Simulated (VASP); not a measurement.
# ThTi2O6 (C2/c) in VASP: electric field gradients with PBEsol

Aim: the electric field gradients of ThTi2O6 with PBEsol.

Everything below comes from runs of VASP 6.6.1. Logs are shortened: lines on timing, memory, paths and dates and some standing lists are left out, and cuts for length are marked.

## (1) The cell of the first run

Symmetry: C2/c, No. 15, monoclinic system. The conventional cell has a = 10.799 Å, b = 8.570 Å, c = 5.192 Å, α = 90.00°, β = 115.29°, γ = 90.00°. Th (site symmetry 2) has 8 O at 2.32 to 2.63 Å within 3.1 Å. Within 2.5 Å of Ti (site symmetry 1) lie 6 O at 1.86 to 2.03 Å. Within 2.6 Å of O (site symmetry 1) lie 2 Ti at 1.93 to 1.94 Å and 1 Th at 2.46 Å and 1 O at 2.55 Å. O (site symmetry 1) has 2 Ti at 2.01 to 2.02 Å and 2 Th at 2.35 to 2.63 Å and 8 O at 2.55 to 3.00 Å within 3.0 Å. Within 2.7 Å of O (site symmetry 1) lie 2 Ti at 1.86 to 2.03 Å and 1 Th at 2.32 Å and 3 O at 2.54 to 2.69 Å.

## (2) Electric field gradients, PBEsol

File INCAR:

```
ALGO = Normal
EDIFF = 1E-8
ENCUT = 520
GGA = PS
ISIF = 2
ISMEAR = -1
LASPH = True
LCHARG = False
LEFG = True
LREAL = Auto
LUSENCCL = False
LWAVE = False
NBANDS = 87
NELM = 100
PREC = Accurate
SIGMA = 0.02
```

File KPOINTS:

```
k-points
0
Gamma
  4 4 5
```

File POSCAR:

```
ThTi2O6
1.0
    5.3995000000     -4.2850000000      0.0000000000
    5.3995000000      4.2850000000      0.0000000000
   -2.2180227360      0.0000000000      4.6943837873
Th Ti O
2 4 12
Direct
    0.8115763323      0.1884236677      0.2500000000
    0.1884236677      0.8115763323      0.7500000000
    0.1886428484      0.3524340932      0.0623040450
    0.6475659068      0.8113571516      0.4376959550
    0.8113571516      0.6475659068      0.9376959550
    0.3524340932      0.1886428484      0.5623040450
    0.2718169670      0.4524904920      0.4717856059
    0.5475095080      0.7281830330      0.0282143941
    0.7281830330      0.5475095080      0.5282143941
    0.4524904920      0.2718169670      0.9717856059
    0.9044855828      0.8226578464      0.3454905316
    0.1773421536      0.0955144172      0.1545094684
    0.0955144172      0.1773421536      0.6545094684
    0.8226578464      0.9044855828      0.8454905316
    0.8814392734      0.3975568251      0.0308243599
    0.6024431749      0.1185607266      0.4691756401
    0.1185607266      0.6024431749      0.9691756401
    0.3975568251      0.8814392734      0.5308243599
```

Potentials or basis: VASP PAW PBE potentials, release 64 (Th, Ti_sv, O).

Command:

```bash
> cat potpaw_PBE.64/Th/POTCAR potpaw_PBE.64/Ti_sv/POTCAR potpaw_PBE.64/O/POTCAR > POTCAR
> mpirun -np 1 vasp_std > vasp.out
```

OUTCAR:

```text
EDIFF = 1E-8
   ENCUT = 520
   GGA = PS
   ISIF = 2
   ISMEAR = -1
   LASPH = True
   LREAL = Auto
   NELM = 100
   PREC = Accurate

 ion  position               nearest neighbor table
   1  0.812  0.188  0.250-  15 2.32  16 2.32  13 2.35  14 2.35   9 2.46  10 2.46  11 2.63  12 2.63

   2  0.188  0.812  0.750-  17 2.32  18 2.32  11 2.35  12 2.35   7 2.46   8 2.46  13 2.63  14 2.63

   3  0.189  0.352  0.062-  17 1.86   7 1.93  10 1.94  12 2.01  13 2.02  15 2.03
   4  0.648  0.811  0.438-  18 1.86   8 1.93   9 1.94  11 2.01  14 2.02  16 2.03
   5  0.811  0.648  0.938-  15 1.86   9 1.93   8 1.94  14 2.01  11 2.02  17 2.03
   6  0.352  0.189  0.562-  16 1.86  10 1.93   7 1.94  13 2.01  12 2.02  18 2.03
   7  0.272  0.452  0.472-   3 1.93   6 1.94   2 2.46
   8  0.548  0.728  0.028-   4 1.93   5 1.94   2 2.46
   9  0.728  0.548  0.528-   5 1.93   4 1.94   1 2.46
  10  0.452  0.272  0.972-   6 1.93   3 1.94   1 2.46
  11  0.904  0.823  0.345-   4 2.01   5 2.02   2 2.35   1 2.63
  12  0.177  0.096  0.155-   3 2.01   6 2.02   2 2.35   1 2.63
  13  0.096  0.177  0.655-   6 2.01   3 2.02   1 2.35   2 2.63
  14  0.823  0.904  0.845-   5 2.01   4 2.02   1 2.35   2 2.63
  15  0.881  0.398  0.031-   5 1.86   3 2.03   1 2.32
  16  0.602  0.119  0.469-   6 1.86   4 2.03   1 2.32
  17  0.119  0.602  0.969-   3 1.86   5 2.03   2 2.32
  18  0.398  0.881  0.531-   4 1.86   6 2.03   2 2.32

  LATTYP: Found a base centered monoclinic cell.
 ALAT       =    10.7990000000
 B/A-ratio  =     0.7935919993
 C/A-ratio  =     0.4807852579
 COS(beta)  =    -0.4272000647

  Lattice vectors:

 A1 = (   5.3995000000,  -4.2850000000,   0.0000000000)
 A2 = (   5.3995000000,   4.2850000000,   0.0000000000)
 A3 = (  -2.2180227360,   0.0000000000,   4.6943837873)

Analysis of symmetry for initial positions (statically):
=====================================================================
 Subroutine PRICEL returns:
 Original cell was already a primitive cell.

 Routine SETGRP: Setting up the symmetry group for a
 base centered monoclinic supercell.

 Subroutine GETGRP returns: Found  4 space group operations
 (whereof  2 operations were pure point group operations)
 out of a pool of  4 trial point group operations.

The static configuration has the point symmetry S_2 .
 The point group associated with its full space group is C_2h.

Analysis of symmetry for dynamics (positions and initial velocities):
=====================================================================
 Subroutine PRICEL returns:
 Original cell was already a primitive cell.

 Routine SETGRP: Setting up the symmetry group for a
 base centered monoclinic supercell.

 Subroutine GETGRP returns: Found  4 space group operations
 (whereof  2 operations were pure point group operations)
 out of a pool of  4 trial point group operations.

The dynamic configuration has the point symmetry S_2 .
 The point group associated with its full space group is C_2h.

 Subroutine INISYM returns: Found  4 space group operations
 (whereof  2 operations are pure point group operations),
 and found     1 'primitive' translations

----------------------------------------------------------------------------------------

                                     Primitive cell

  volume of cell :     217.2266

  direct lattice vectors                    reciprocal lattice vectors
     5.399500000 -4.285000000  0.000000000     0.092601167 -0.116686114  0.043752599
     5.399500000  4.285000000  0.000000000     0.092601167  0.116686114  0.043752599
    -2.218022736  0.000000000  4.694383787    -0.000000000  0.000000000  0.213020504

  length of vectors
     6.893172365  6.893172365  5.192000000     0.155257577  0.155257577  0.213020504

  position of ions in fractional coordinates (direct lattice)
     0.811576332  0.188423668  0.250000000
     0.188423668  0.811576332  0.750000000
     0.188642848  0.352434093  0.062304045
     0.647565907  0.811357152  0.437695955
     0.811357152  0.647565907  0.937695955
     0.352434093  0.188642848  0.562304045
[... 10 lines left out ...]
     0.118560727  0.602443175  0.969175640
     0.397556825  0.881439273  0.530824360

  ion indices of the primitive-cell ions
   primitive index   ion index
                 1           1
                 2           2
                 3           3
                 4           4
                 5           5
                 6           6
[... 10 lines left out ...]
                17          17
                18          18

----------------------------------------------------------------------------------------

 KPOINTS: k-points

Automatic generation of k-mesh.
[... 54 lines left out ...]
   NGX,Y,Z   is equivalent  to a cutoff of  13.02, 13.02, 12.81 a.u.
   NGXF,Y,Z  is equivalent  to a cutoff of  26.05, 26.05, 25.62 a.u.
 SYSTEM =  unknown system
   PREC   = accura    normal or accurate (medium, high low for compatibility)
   ISTART =      0    job   : 0-new  1-cont  2-samecut
   ICHARG =      2    charge: 1-file 2-atom 10-const
   ISPIN  =      1    spin polarized calculation?
   LNONCOLLINEAR =      F non collinear calculations
   LSORBIT =      F    spin-orbit coupling
   LASPH  =      T    aspherical Exc in radial PAW
   ENCUT  =  520.0 eV  38.22 Ry    6.18 a.u.  12.82 12.82  9.65*2*pi/ulx,y,z
   NELM   =    100;   NELMIN=  2; NELMDL= -5     # of ELM steps
   EDIFF  = 0.1E-07   stopping-criterion for ELM
   LREAL  =      T    real-space projection
   EDIFFG = 0.1E-06   stopping-criterion for IOM
   NSW    =      0    number of steps for IOM
   IBRION =     -1    ionic relax: 0-MD 1-quasi-New 2-CG
   NFREE  =      0    steps in history (QN), initial steepest desc. (CG)
   ISIF   =      2    stress and relaxation
   ISYM   =      2    0-nonsym 1-usesym 2-fastsym
   POTIM  = 0.5000    time-step for ionic-motion
   TEBEG  =    0.0;   TEEND  =   0.0 temperature during run
   PSTRESS=    0.0 pullay stress
   NELECT =     144.0000    total number of electrons
   NUPDOWN=      -1.0000    fix difference up-down
   EMIN   =  10.00;   EMAX   =-10.00  energy-range for DOS
   EFERMI =   0.00;   METHOD = LEGACY
   ISMEAR =    -1;   SIGMA  =   0.02  broadening in eV -4-tet -1-fermi 0-gaus
   EFERMI_NEDOS =   21; number of points for ismear=-14 and -15
   IALGO  =     38    algorithm
   IMIX   =      4    mixing-type and parameters
     AMIX     =   0.40;   BMIX     =  1.00
     AMIX_MAG =   1.60;   BMIX_MAG =  1.00
  volume/ion in A,a.u.               =      12.07        81.44
  Fermi-wavevector in a.u.,A,eV,Ry     =   1.427440  2.697471 27.723045  2.037586
  Thomas-Fermi vector in A             =   2.547610
   LORBIT       =      0    0 simple, 1 ext, 2 COOP (PROOUT), +10 PAW based schemes
   GGA     = PS    functional components
   LHFCALC =     F    Hartree Fock is set to
   AEXX    =    0.0000 exact exchange contribution
   IVDW    =     0    specifies the selected vdW correction
   LEPSILON=     F    determine dielectric tensor
   LRPA    =     F    only Hartree local field effects (RPA)
 non-spin polarized calculation
  energy-cutoff  :      520.00
  volume of cell :      217.23
 maximum number of plane-waves:      5868
 NGX is ok and might be reduce to    54
   NGX = 25   NGY = 25   NGZ = 19

 number of electron     143.9999988 magnetization

 Free energy of the ion-electron system (eV)
  ---------------------------------------------------
  ext. energy  EPLUGINS =         0.00000000
  ---------------------------------------------------
  free energy    TOTEN  =      -173.07387094 eV

  energy without entropy =     -173.07387094  energy(sigma->0) =     -173.07387094

 E-fermi :   4.6069     XC(G=0): -11.3857

 val. band max:        4.0311891456   @ k =   0.2500   0.2500   0.0000
 cond. band min:       7.2248472631   @ k =  -0.2500  -0.2500   0.4000
 fundamental gap:      3.1936581176
 Fermi energy:         4.6069113622

 k-point     1 :       0.0000    0.0000    0.0000
  band No.  band energies     occupation
      1     -51.7324      2.00000
      2     -51.7102      2.00000
      3     -51.6906      2.00000
      4     -51.6683      2.00000
      5     -32.6174      2.00000
      6     -32.5963      2.00000
[... 2077 lines left out ...]
     83       8.3631      0.00000
     84       8.4660      0.00000

 [... further k-points ...]

 [bands above 84 left out]

------------------------ aborting loop because EDIFF is reached ----------------------------------------

  FORCE on cell =-STRESS in cart. coord.  units (eV):
  Direction    XX          YY          ZZ          XY          YZ          ZX
  --------------------------------------------------------------------------------------
  -------------------------------------------------------------------------------------
  Total       -2.5823558     -2.3612857     -1.5881022      0.0000000      0.0000000      0.1483263
  in kB      -19.0464353    -17.4159096    -11.7132140      0.0000000      0.0000000      1.0939963
  external PRESSURE =     -16.0585196 kB  Pullay stress =       0.0000000 kB

 VOLUME and BASIS-vectors are now :
 -----------------------------------------------------------------------------
  energy-cutoff  :      520.00
  volume of cell :      217.23
      direct lattice vectors                 reciprocal lattice vectors
     5.399500000 -4.285000000  0.000000000     0.092601167 -0.116686114  0.043752599
     5.399500000  4.285000000  0.000000000     0.092601167  0.116686114  0.043752599
    -2.218022736  0.000000000  4.694383787    -0.000000000  0.000000000  0.213020504

 POSITION                                       TOTAL-FORCE (eV/Angst)
 -----------------------------------------------------------------------------------
      4.84499     -2.67021      1.17360         0.000000     -0.063316      0.000000
      3.73598      2.67021      3.52079         0.000000      0.063316      0.000000
      2.78335      0.70185      0.29248        -0.041542      0.013630     -0.033928
      6.90664      0.70185      2.05471         0.041542      0.013630      0.033928
      5.79762     -0.70185      4.40190         0.041542     -0.013630      0.033928
      1.67434     -0.70185      2.63967        -0.041542     -0.013630     -0.033928
[... 10 lines left out ...]
      1.74341      2.07344      4.54968        -0.088897      0.041589     -0.029828
      5.72856      2.07344      2.49189         0.088897      0.041589      0.029828
 -----------------------------------------------------------------------------------
    total drift:                               -0.000000     -0.000000      0.000000

  FREE ENERGIE OF THE ION-ELECTRON SYSTEM (eV)
  ---------------------------------------------------
  free  energy   TOTEN  =      -173.0738709412 eV

  energy  without entropy=     -173.0738709412  energy(sigma->0) =     -173.07387094

 Electric field gradients (V/A^2)
---------------------------------------------------------------------
 ion       V_xx      V_yy      V_zz      V_xy      V_xz      V_yz
---------------------------------------------------------------------
   1      16.916    20.834   -37.750     0.000   165.380     0.000
   2      16.916    20.834   -37.750     0.000   165.380     0.000
   3       0.242     1.073    -1.315   -20.783    17.718     3.346
   4       0.242     1.073    -1.315    20.783    17.718    -3.346
   5       0.242     1.073    -1.315   -20.783    17.718     3.346
   6       0.242     1.073    -1.315    20.783    17.718    -3.346
[... 10 lines left out ...]
  17      11.137    -5.034    -6.103    -8.538    -2.538    -0.536
  18      11.137    -5.034    -6.103     8.538    -2.538     0.536
---------------------------------------------------------------------

 Electric field gradients after diagonalization (V/A^2)
 (convention: |V_zz| > |V_xx| > |V_yy|)
----------------------------------------------------------------------
 ion       V_xx      V_yy      V_zz     asymmetry (V_yy - V_xx)/ V_zz
----------------------------------------------------------------------
   1     157.206    20.834  -178.040       0.766
   2     157.206    20.834  -178.040       0.766
   3      25.928     2.984   -28.911       0.794
   4      25.928     2.984   -28.911       0.794
   5      25.928     2.984   -28.911       0.794
   6      25.928     2.984   -28.911       0.794
[... 10 lines left out ...]
  17      -9.421    -5.603    15.024       0.254
  18      -9.421    -5.603    15.024       0.254
----------------------------------------------------------------------

           NMR quadrupolar parameters

 Cq : quadrupolar parameter    Cq=e*Q*V_zz/h
 eta: asymmetry parameters     (V_yy - V_xx)/ V_zz
 Q  : nuclear electric quadrupole moment in mb (millibarn)
----------------------------------------------------------------------
 ion       Cq(MHz)       eta       Q (mb)
----------------------------------------------------------------------
   1      -0.430       0.766       1.000
   2      -0.430       0.766       1.000
   3      -0.070       0.794       1.000
   4      -0.070       0.794       1.000
   5      -0.070       0.794       1.000
   6      -0.070       0.794       1.000
[... 10 lines left out ...]
  17       0.036       0.254       1.000
  18       0.036       0.254       1.000
----------------------------------------------------------------------
```

It took 7.7 min on 1 × NVIDIA H100 80GB with 1 thread of AMD EPYC 7R13 (Zen 3), shared host; peak memory 1.5 GiB.

Results:

```yaml
Free_energy: -173.0739 eV
Pressure: -1.6 GPa
Largest_force: 0.106 eV/Å
Band_gap_on_the_k_mesh: 3.19 eV (least direct gap 3.33 eV)
Largest_electric_field_gradient_by_atom: Th -178.0; Ti -28.9; O +15.4, +8.2, +15.0 (each value once) V/Å²
```

Forces in eV/Å, atoms in the order of the input:
```
Th   0.000 -0.063  0.000
Th   0.000  0.063  0.000
Ti  -0.042  0.014 -0.034
Ti   0.042  0.014  0.034
Ti   0.042 -0.014  0.034
Ti  -0.042 -0.014 -0.034
O   -0.088 -0.032 -0.050
O    0.088 -0.032  0.050
O    0.088  0.032  0.050
O   -0.088  0.032 -0.050
O   -0.037  0.057 -0.018
O    0.037  0.057  0.018
O    0.037 -0.057  0.018
O   -0.037 -0.057 -0.018
O    0.089 -0.042  0.030
O   -0.089 -0.042 -0.030
O   -0.089  0.042 -0.030
O    0.089  0.042  0.030
```

Electric field gradients, principal values (V/Å²):
```tsv
atom	least	middle	greatest (by size)
1 Th	20.834	157.206	-178.040
2 Th	20.834	157.206	-178.040
3 Ti	2.984	25.928	-28.911
4 Ti	2.984	25.928	-28.911
5 Ti	2.984	25.928	-28.911
6 Ti	2.984	25.928	-28.911
7 O	-4.846	-10.529	15.376
8 O	-4.846	-10.529	15.376
9 O	-4.846	-10.529	15.376
10 O	-4.846	-10.529	15.376
11 O	-0.976	-7.219	8.195
12 O	-0.976	-7.219	8.195
13 O	-0.976	-7.219	8.195
14 O	-0.976	-7.219	8.195
15 O	-5.603	-9.421	15.024
16 O	-5.603	-9.421	15.024
17 O	-5.603	-9.421	15.024
18 O	-5.603	-9.421	15.024
```

Caveat: without QUAD_EFG the Cq values of the log hold for a quadrupole moment of 1 mb, not for the nuclei; the PAW data sets were made with another functional, which shifts forces and pressure a little; spin-orbit coupling is left out, which moves the levels of the heavy elements; an odd mesh through Γ misses points on the zone boundary, where band edges can lie.
